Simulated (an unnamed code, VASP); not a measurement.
# Hf33O64 (start site: Hf_i (6-fold void)): VASP beside the unnamed code

Aim: how closely do two programs agree when they are given the same cell, functional and k mesh? The cell is taken from a series of runs on this material, whose earlier steps may have relaxed, scaled, displaced or heated it; both programs get it as it stands.

Calculated with the unnamed code; plane waves, with VASP 6.6.1 beside it; r2SCAN.

## Step 1: Starting point

The cell holds 97 atoms: 33 Hf and 64 O. Its edges and angles: a = 10.229 Å, b = 10.363 Å, c = 10.593 Å, α = 90.0°, β = 99.5°, γ = 90.0°. It derives from HfO2 (HfO2 (P2_1/c)). Nearest the centre at fractional (0.461, 0.238, 0.001): Hf33 at 0.42 Å, O70 at 2.02 Å, O36 at 2.04 Å, O48 at 2.11 Å, O39 at 2.14 Å, O81 at 2.15 Å, Hf3 at 2.33 Å, O42 at 2.80 Å. The cell carries charge +2.

## Step 2: unnamed code: single point, r2SCAN

The unnamed code runs on its PAW soft_1 files.

With cell and atoms fixed, the geometry can't cause a difference; cores, projectors, grids and the points listed under the comparison can.

Contents of input.yaml:

```yaml
crystal:
  checkpoint: "../qp2.relax.run"
  host: checkpoint
total_charge: 2
basis:
  ecutwfc: 500
  xc_grid: 2
hamiltonian:
  xc: r2scan
  pseudopotentials: { kind: paw, paw: { folder: soft_1 } }
kpoints:
  mp_grid: { grid: [2, 2, 2], shift: [0.5, 0.5, 0.5] }
scf:
  occupations: { method: fixed }
  max_iter: 100
output:
  forces: true
  charged_corrections:
    epsilon: [[5.04, 0.0, 0.14], [0.0, 5.06, 0.0], [0.14, 0.0, 4.74]]
    static_epsilon: [[21.35, 0.0, 1.58], [0.0, 19.46, 0.0], [1.58, 0.0, 15.71]]
    defect_position: [0.460552, 0.238445, 0.001175]
  eigenvalues: true
  eigenstates: { localisation: true }
checkpoint:
  read: "../qp2.relax.run"
  write: "../qp2.semi.run"
  compress: false
  write_wavefunctions: false
  write_every: 100000
```

The run is started by

```sh
$ dft run input.yaml --threads 32 --pin off --max-ram 131891MiB --backend cuda --events-out ev --progress --plain --runs-dir out
```

Numbers of over 12 decimals in the logs are rounded to 6 here.

Log:

```text
crystal.checkpoint: the structure is that of <dir>, a `relax` run, at its step 8: its result, under r2scan at a charge of 2 e; 97 atoms read, 0 with a starting moment; crystal.structure_sha256 for this input is
Engine: dft, aarch64-unknown-linux-gnu
Pseudopotentials: kind: paw
Pseudopotential: Hf, paw, valence charge 26, recommended cutoff 500 eV (meta_gga), soft_1/Hf.paw
Pseudopotential: O, paw, valence charge 6, recommended cutoff 500 eV (meta_gga), soft_1/O.paw
Functional definition: r2SCAN
  parameter k0 = 0.174
  parameter k1 = 0.065
  parameter a1 = 4.9479
  exchange = r2scan_x(k0 = k0, k1 = k1, a1 = a1)
  correlation = r2scan_c
device memory: the entry about to start is reckoned to put 23.5 GiB on a device that reports 182.5 GiB free
GPU FFT provider: cuFFT
GPU libraries: cuBLAS 13.8.1, cuFFT 12.4.0, cuSOLVER 12.3.2
GPU matrix products: emulated (plane waves: as basis.precision tells), large ones in fixed point in workspaces of 1.00 GiB
Crystal: 97 atoms, lattice volume = 1107.655 Å³
Basis set: ecut = 500 eV, 28081 PW (Γ), exchange–correlation on 150×160×160 points (8 copies of the dense FFT grid, shifted against one another)
Bands: 744, of which v1, the nominal top of the filled ones, is band 620 counted from 1 (619 counted from 0)
Symmetry: 1 space group operations
Space group: P1 (ITA 1), of the structure as read, at distance tolerance 1.0e-4 Å
k-points: 4 of 8 (time reversal used)
Non-local potential: Hf, projectors of the file, l = 0: 3, l = 1: 2, l = 2: 2, l = 3: 3
Non-local potential: O, projectors of the file, l = 0: 2, l = 1: 2, l = 2: 1
PAW form: soft (Blöchl's): semilocal exchange-correlation on the pseudo side does not see the compensation charge
PAW frozen core: Hf, regenerated for the run's functional (the file was generated under x = pbe(κ = 0.804, μ = 0.219515), c = pbe(β = 0.066725))
PAW frozen core: O, regenerated for the run's functional (the file was generated under x = pbe(κ = 0.804, μ = 0.219515), c = pbe(β = 0.066725))
PAW one-centre angular grid: Hf, 974 points (default); XC on 224 Gauss nodes
PAW one-centre angular grid: O, 302 points (default); XC on 160 Gauss nodes
Initial density: read from a saved state, or passed on in memory by an earlier SCF of this step, an earlier step, the calling program or the single point that the run made first
Stability of the state it starts from, as read at its close in the unpolarized treatment: not read negative (Ritz values of 1 − χ₀K, real part plus size of imaginary part, from 1.0 to 1.1, by its mixing steps under no symmetry)
Initial wavefunctions: pseudopotential atomic-orbital guess — the wavefunctions supplied were not used: wavefunction packing (Γ-real/complex/spinor) differs
GPU buffer pool allocated for 480000 grid points (all kernels)
GPU transforms: local potential: pruned to the plane-wave sphere, on 75×75×80; band sums: pruned to the plane-wave sphere, on 75×80×80
Functional: x = r2scan, c = r2scan; τ floored in thin density (d = 2e-4 eV/Å³)
iter 1 solved again at ethr=1.04e-7 eV; its pass at ethr=3.10e-3 eV (dr2=1.29e-3 eV) is discarded
SCF iter   1: F=—  HF=-555831.082544 eV  |Δ(HF+E_count)|=         —  Δρ=3.66e-4  dr2=1.19e-3  dr2_τ=8.23e-5  Hψ=16782
preconditioner: auto → Resta (q_TF=auto, 2.780 Å⁻¹)  ε∞=5.1  [insulator: Δε(μ)=1.319 eV  Ē_g=18.960 eV  n_scr=414 (ndim 8)  ℏωp=38.2 eV  f_vac=0.079  ε∞_Penn≈5.1]
SCF iter   2: F=—  HF=-555831.082368 eV  |Δ(HF+E_count)|=   1.76e-4  Δρ=1.53e-4  dr2=1.67e-4  dr2_τ=2.67e-5  Hψ=4462
SCF iter   3: F=—  HF=-555831.089250 eV  |Δ(HF+E_count)|=   6.88e-3  Δρ=7.35e-5  dr2=4.69e-5  dr2_τ=2.57e-6  Hψ=4862
SCF iter   4: F=—  HF=-555831.089257 eV  |Δ(HF+E_count)|=   7.33e-6  Δρ=1.85e-5  dr2=3.67e-6  dr2_τ=3.19e-7  Hψ=4982
SCF iter   5: F=—  HF=-555831.089255 eV  |Δ(HF+E_count)|=   2.56e-6  Δρ=1.01e-5  dr2=8.49e-7  dr2_τ=5.41e-8  Hψ=4990
SCF iter   6: F=-555831.089255 eV  HF=-555831.089255 eV  |Δ(HF+E_count)|=   4.73e-8  Δρ=2.56e-6  dr2=6.14e-8  dr2_τ=6.01e-9  Hψ=15649
SCF 1 converged in 6 iterations: F = -555831.089255 eV  dr2 = 6.14e-8
  greatest PAW one-centre occupation: 0.999 electrons in one spin orbital (limit 2), on the Hf atom at site 61 (counted from 0), in its partial waves of l = 3
SCF converged after 6 iterations
Free energy (F): -555831.089255 eV
Harris-Foulkes:  -555831.089255 eV  (|F-HF|=1.19e-8)
Internal energy: -555831.089255 eV  (E = F + TS)
E sigma→0 (E₀):  -555831.089255 eV
Fermi energy:    16.011956 eV
--- Per-component energies (eV) ---
  E_band       = -1836.744183
  E_kinetic    = 24264.506411
  E_local      = -241844.514077  (includes V_loc(G=0)·N_el)
  E_nonlocal   = 5324.363535
  E_hartree    = 115242.622013
  E_xc         = -12872.291554
  E_vxc        = -15810.105836  (∫ρ·V_xc dr)
  E_paw        = -265421.370418  (= ΣΔE_a)
  E_vpaw       = -5128.931078  (= ΣTr[D̂ρ^β])
  E_aug_tail   = 0.020370  (compensation charges beyond the density's cutoff)
  E_vtau       = 872.653029  (kinetic-family band-sum trace: ∫τ·v_τ [+ j·A + Jᵃ·Aᵃ] dr)
  E_ewald      = -180532.992589
  E_core_change = 8.567054  (= ΣΔE_core)
  E_smearing   = -0.000000  (= −TS)
  E_closure    = -0.000000  (closes the sum)
  E_deformation_potential = 45.409738  (in the stress; not in F)
  Σ components = -555831.089255   (vs F -555831.089255, Δ=0.00e0)
--- Forces (eV/Å), atoms counted from 1 ---
  atom   1  Hf    -0.00131733     0.01303109     0.01458901
  atom   2  Hf    -0.01479629     0.01641620     0.00429076
  atom   3  Hf    -0.01951317    -0.00651697     0.00044479
  atom   4  Hf     0.01396003     0.01948064     0.00210513
  atom   5  O      0.00104878     0.01172804    -0.00376893
  atom   6  O      0.00677465    -0.00458492     0.00653077
  [... 91 more lines of this table ...]
  max |Σ_I F_I| component: 7.93e-4 eV/Å
--- Charged-cell corrections in eV (Makov–Payne, q = +2.000 e, ε = [[5.040, 0.000, 0.140], [0.000, 5.060, 0.000], [0.140, 0.000, 4.740]] of the electrons, [[21.350, 0.000, 1.580], [0.000, 19.460, 0.000], [1.580, 0.000, 15.710]] with the ions) ---
  F (periodic)     = -555831.089255  (uncorrected; the corrections below are reported, never added to it)
  E_corr1          = +1.598780  (monopole, q²α_M/2ε̄L, of the cell on which ε is isotropic)
  F Makov-Payne    = n/a  (the rows are of the electrons' constant alone; dft place-levels tells what screens the charge)
  no potential alignment in this run, which stands beside a crystal: run the host's input off dft write-host-input, and read the two finished runs by dft place-levels (neither reads a slab, a wire or a sheet, whose cell leaves a vacuum)
--- Band table (eV) ---
  k-point 0: bands = ["-49.1316", "-49.1307", "-49.0166", "-49.0162", "-48.9550", "-48.9542", "-48.9306", "-48.9294", "-48.9260", "-48.9248", "-48.9237", "-48.9234", "-48.8942", "-48.8931", "-48.8735"
  k-point 1: bands = ["-49.1316", "-49.1307", "-49.0166", "-49.0162", "-48.9550", "-48.9542", "-48.9306", "-48.9294", "-48.9260", "-48.9248", "-48.9237", "-48.9234", "-48.8942", "-48.8931", "-48.8735"
  k-point 2: bands = ["-49.1316", "-49.1307", "-49.0166", "-49.0162", "-48.9550", "-48.9542", "-48.9306", "-48.9294", "-48.9260", "-48.9248", "-48.9237", "-48.9234", "-48.8942", "-48.8931", "-48.8735"
  k-point 3: bands = ["-49.1316", "-49.1307", "-49.0166", "-49.0162", "-48.9550", "-48.9542", "-48.9306", "-48.9294", "-48.9260", "-48.9248", "-48.9237", "-48.9234", "-48.8942", "-48.8931", "-48.8735"
```

Elapsed: 6.3 s, on 1 × NVIDIA GB200 with 32 threads of Arm Neoverse V2, shared host; peak memory 2.7 GiB.

In the SCF lines HF is the Harris–Foulkes energy and dr2 the Hartree energy of the density residual, in eV; the loop may stop once dr2 is under the threshold and the program's other checks hold. Hψ counts applications of the Hamiltonian.

## Step 3: VASP: single point, r2SCAN

The same cell, functional and mesh now go to VASP, with its own data sets.

Lines of VASP's logs that name or quote its potential files are left out.

Contents of INCAR:

```
SYSTEM = Hf33O64
PREC = Accurate
ENCUT = 580
EDIFF = 1E-06
NELM = 120
ISMEAR = 0
SIGMA = 0.01
LREAL = Auto
ALGO = Normal
METAGGA = R2SCAN
LASPH = .TRUE.
NELECT = 712
NBANDS = 423
LORBIT = 11
LWAVE = .FALSE.
LCHARG = .FALSE.
ISIF = 2
ISYM = 0
GGA_COMPAT = .FALSE.
EFERMI = MIDGAP
LMIXTAU = .TRUE.
```

Contents of POSCAR:

```
Hf33O64
1.0
   10.2294504898      0.0000000000      0.0087819208
    0.0000000000     10.3626286749      0.0000000000
   -1.7504376039      0.0000000000     10.4476751421
Hf O
33 64
Direct
    0.1323900000      0.2287800000      0.3596400000
    0.3603500000      0.4824200000      0.4002300000
    0.3420200000      0.2741400000      0.1674200000
    0.1379300000      0.0195800000      0.1044200000
    0.1390000000      0.2318400000      0.8538600000
    0.3527600000      0.4945800000      0.8942500000
    0.3594100000      0.2709900000      0.6434100000
[... 4 atom lines left out ...]
    0.1350500000      0.5216700000      0.1041000000
[... 1 atom line left out ...]
    0.3606400000      0.9750500000      0.8945000000
[... 2 atom lines left out ...]
    0.6407600000      0.2288800000      0.3571500000
[... 1 atom line left out ...]
    0.8611700000      0.2680100000      0.1466800000
    0.6473900000      0.0052500000      0.1063200000
    0.6581500000      0.2257100000      0.8331200000
[... 6 atom lines left out ...]
    0.6395100000      0.5248000000      0.1060500000
[... 4 atom lines left out ...]
    0.5001400000      0.2499600000      0.0003000000
[... 1 atom line left out ...]
    0.2711800000      0.1200600000      0.2638800000
    0.2928900000      0.1346500000      0.0098400000
    0.2101900000      0.3864600000      0.2478300000
    0.0375900000      0.1707900000      0.1707800000
    0.4599800000      0.4256400000      0.0859400000
    0.4615100000      0.3307700000      0.3341000000
[... 1 atom line left out ...]
    0.2218800000      0.3731100000      0.9925300000
    0.2796100000      0.1221500000      0.7615700000
[... 1 atom line left out ...]
    0.2238900000      0.3828000000      0.7416600000
[... 1 atom line left out ...]
    0.4642100000      0.4188800000      0.5811600000
    0.4615500000      0.3365500000      0.8272000000
    0.0428200000      0.0808200000      0.9220000000
[... 2 atom lines left out ...]
    0.2729800000      0.6311400000      0.0095100000
[... 2 atom lines left out ...]
    0.4677000000      0.9169200000      0.0786800000
[... 2 atom lines left out ...]
    0.2246700000      0.8723700000      0.9912800000
    0.2738400000      0.6259200000      0.7590300000
[... 1 atom line left out ...]
    0.2233300000      0.8794100000      0.7409100000
[... 2 atom lines left out ...]
    0.4640300000      0.8299100000      0.8280400000
[... 2 atom lines left out ...]
    0.7762800000      0.1170400000      0.2589000000
    0.7783000000      0.1267300000      0.0080100000
    0.7205300000      0.3777000000      0.2389600000
    0.5386300000      0.1632900000      0.1733500000
[... 2 atom lines left out ...]
    0.5359700000      0.0809900000      0.4193700000
    0.7072600000      0.3652200000      0.9907100000
    0.7899600000      0.1133900000      0.7527200000
[... 1 atom line left out ...]
    0.7290000000      0.3798200000      0.7366900000
    0.5386900000      0.1691000000      0.6664200000
[... 2 atom lines left out ...]
    0.5401600000      0.0742900000      0.9146600000
[... 3 atom lines left out ...]
    0.7263100000      0.8739300000      0.2415100000
    0.5361500000      0.6699900000      0.1725100000
[... 3 atom lines left out ...]
    0.7271600000      0.8687100000      0.9910400000
[... 6 atom lines left out ...]
    0.5324500000      0.5829600000      0.9218700000
```

Contents of KPOINTS:

```
Points of the shifted mesh
8
Reciprocal
 0.2500000000  0.2500000000  0.2500000000 1
 0.2500000000  0.2500000000  0.7500000000 1
 0.2500000000  0.7500000000  0.2500000000 1
 0.2500000000  0.7500000000  0.7500000000 1
 0.7500000000  0.2500000000  0.2500000000 1
 0.7500000000  0.2500000000  0.7500000000 1
 0.7500000000  0.7500000000  0.2500000000 1
 0.7500000000  0.7500000000  0.7500000000 1
```

PAW data sets: Hf_pv and O (PBE family, release 64).

The run is started by

```sh
$ export OMP_NUM_THREADS=4
$ mpirun -np 1 vasp_std
```

Log:

```text
[banner, memory and clock lines left out]
running    1 mpi-ranks, on    1 nodes
[...]
Offloading initialized ...    1 GPUs detected
[...]
|                                                                             |
|               ----> ADVICE to this user running VASP <----                  |
|                                                                             |
|     You enforced a specific xc type in the INCAR file but a different       |
|     [... a line on the potential file left out ...]
|     I HOPE YOU KNOW WHAT YOU ARE DOING!                                     |
|                                                                             |

 LDA part: xc-table for (None), standard interpolation
 POSCAR, INCAR and KPOINTS ok, starting setup
[...]
entering main loop
       N       E                     dE             d eps       ncg     rms          rms(c)
DAV:   1     0.411584463483E+04    0.41158E+04   -0.44158E+05  6768   0.189E+03
DAV:   2    -0.217150816290E+04   -0.62874E+04   -0.60708E+04  8088   0.487E+02
DAV:   3    -0.262070980416E+04   -0.44920E+03   -0.44630E+03  7808   0.113E+02
DAV:   4    -0.263057523616E+04   -0.98654E+01   -0.98251E+01  7832   0.176E+01
DAV:   5    -0.263083992246E+04   -0.26469E+00   -0.26414E+00  7840   0.257E+00BRMIX: very serious problems
 the old and the new charge density differ
 old charge density:   714.00000 new  712.00001
    0.331E+02
DAV:   6    -0.224610824370E+04    0.38473E+03   -0.56133E+02  7560   0.384E+01    0.241E+02
DAV:   7    -0.225783191333E+04   -0.11724E+02   -0.11615E+02  8616   0.166E+01    0.873E+01
DAV:   8    -0.225657368522E+04    0.12582E+01   -0.52799E+01  7456   0.107E+01    0.323E+01
DAV:   9    -0.225516455954E+04    0.14091E+01   -0.15179E+01  7688   0.590E+00    0.121E+01
[...]
DAV:  16    -0.225500773015E+04   -0.27600E-05   -0.23118E-05  7840   0.102E-02    0.888E-02
DAV:  17    -0.225500772270E+04    0.74517E-05   -0.12066E-05  6936   0.656E-03    0.222E-02
DAV:  18    -0.225500772273E+04   -0.35274E-07   -0.12529E-06  4272   0.228E-03
   1 F= -.22550077E+04 E0= -.22550077E+04  d E =0.000000E+00
```

OUTCAR, selected parts (step 3):

```text
  FREE ENERGIE OF THE ION-ELECTRON SYSTEM (eV)
  ---------------------------------------------------
  free  energy   TOTEN  =     -2255.0077227341 eV

  energy  without entropy=    -2255.0077227341  energy(sigma->0) =    -2255.00772273
```

Harder data sets than Hf_pv exist (the GW ones), and pressures, volumes and forces can shift noticeably with them.

## Step 4: Side by side

Known differences besides the potentials themselves: VASP keeps PBE cores, the unnamed code makes them for the functional; fixed occupations in the unnamed code, narrow Gaussian smearing in VASP; the cutoff is 500 eV in the unnamed code and 580 eV in VASP (PREC = Accurate, projectors in real space). Total energies have different zeros and are not compared.

Both answers:

| quantity | unnamed code | VASP | difference |
| --- | --- | --- | --- |
| gap on the k mesh (eV) | 1.319 | 1.313 | +0.007 |

Forces on 7 of the 97 atoms, those with the largest forces and the largest differences (eV/Å; atoms numbered as in POSCAR):

| atom | unnamed code x, y, z | VASP x, y, z |
| --- | --- | --- |
| Hf2 | -0.015, 0.016, 0.004 | 0.057, 0.014, 0.086 |
| Hf5 | 0.002, -0.006, 0.007 | -0.092, -0.022, -0.086 |
| Hf19 | -0.003, 0.004, -0.006 | 0.090, 0.021, 0.084 |
| O37 | 0.030, 0.005, -0.004 | 0.116, -0.025, -0.039 |
| O39 | -0.002, 0.007, 0.014 | 0.070, -0.081, -0.079 |
| O75 | -0.027, -0.004, 0.004 | -0.113, 0.024, 0.040 |
| O81 | 0.001, -0.011, -0.018 | -0.070, 0.078, 0.076 |

The forces differ by 44 meV/Å r.m.s., where the r.m.s. force is 0.010 eV/Å in the unnamed code and 0.041 eV/Å in VASP: the atoms lie near their places of rest in the unnamed code, so a percentage would say little (all taken over all components). A gap on the mesh is an upper bound, since the band edges may lie between its points; neither run holds spin-orbit coupling, which can move the band edges of a compound of Hf. The cell carries a charge of +2 e against a uniform background, so its pressure also hangs on how the neutralising background is counted, and in a defect's cell a gap may be the spacing between its levels.

## Step 5: Summary of results

* r.m.s. force difference (single point, r2SCAN): 44 meV/Å

The r.m.s. force difference is 44 meV/Å (single point, r2SCAN), beyond the 12 meV/Å picked in this series as the mark of a large difference. The data sets hold unlike numbers of valence electrons (1240 in the unnamed code and 712 in VASP), so part of the differences may come from the potentials. What causes the difference of the single point, r2SCAN pair stays open here. Such differences can come from data sets, numerical settings and the points named under the comparisons, not from the functional's error against experiment.

[Lines on the potential files, build, host, timing and source positions are cut from VASP's logs without a mark.]

[Logs are printed without paths, hosts, clocks, repeated set-up lines and the standing remarks that a program may print on its own settings, such as how far it seeks lower states.]

[Hosts, paths, dates, database ids (printed as entryN), source tags and the programs' standing remarks are cut or masked in the printed files.]

[VASP runs that did not converge can be left out without a line of their own.]
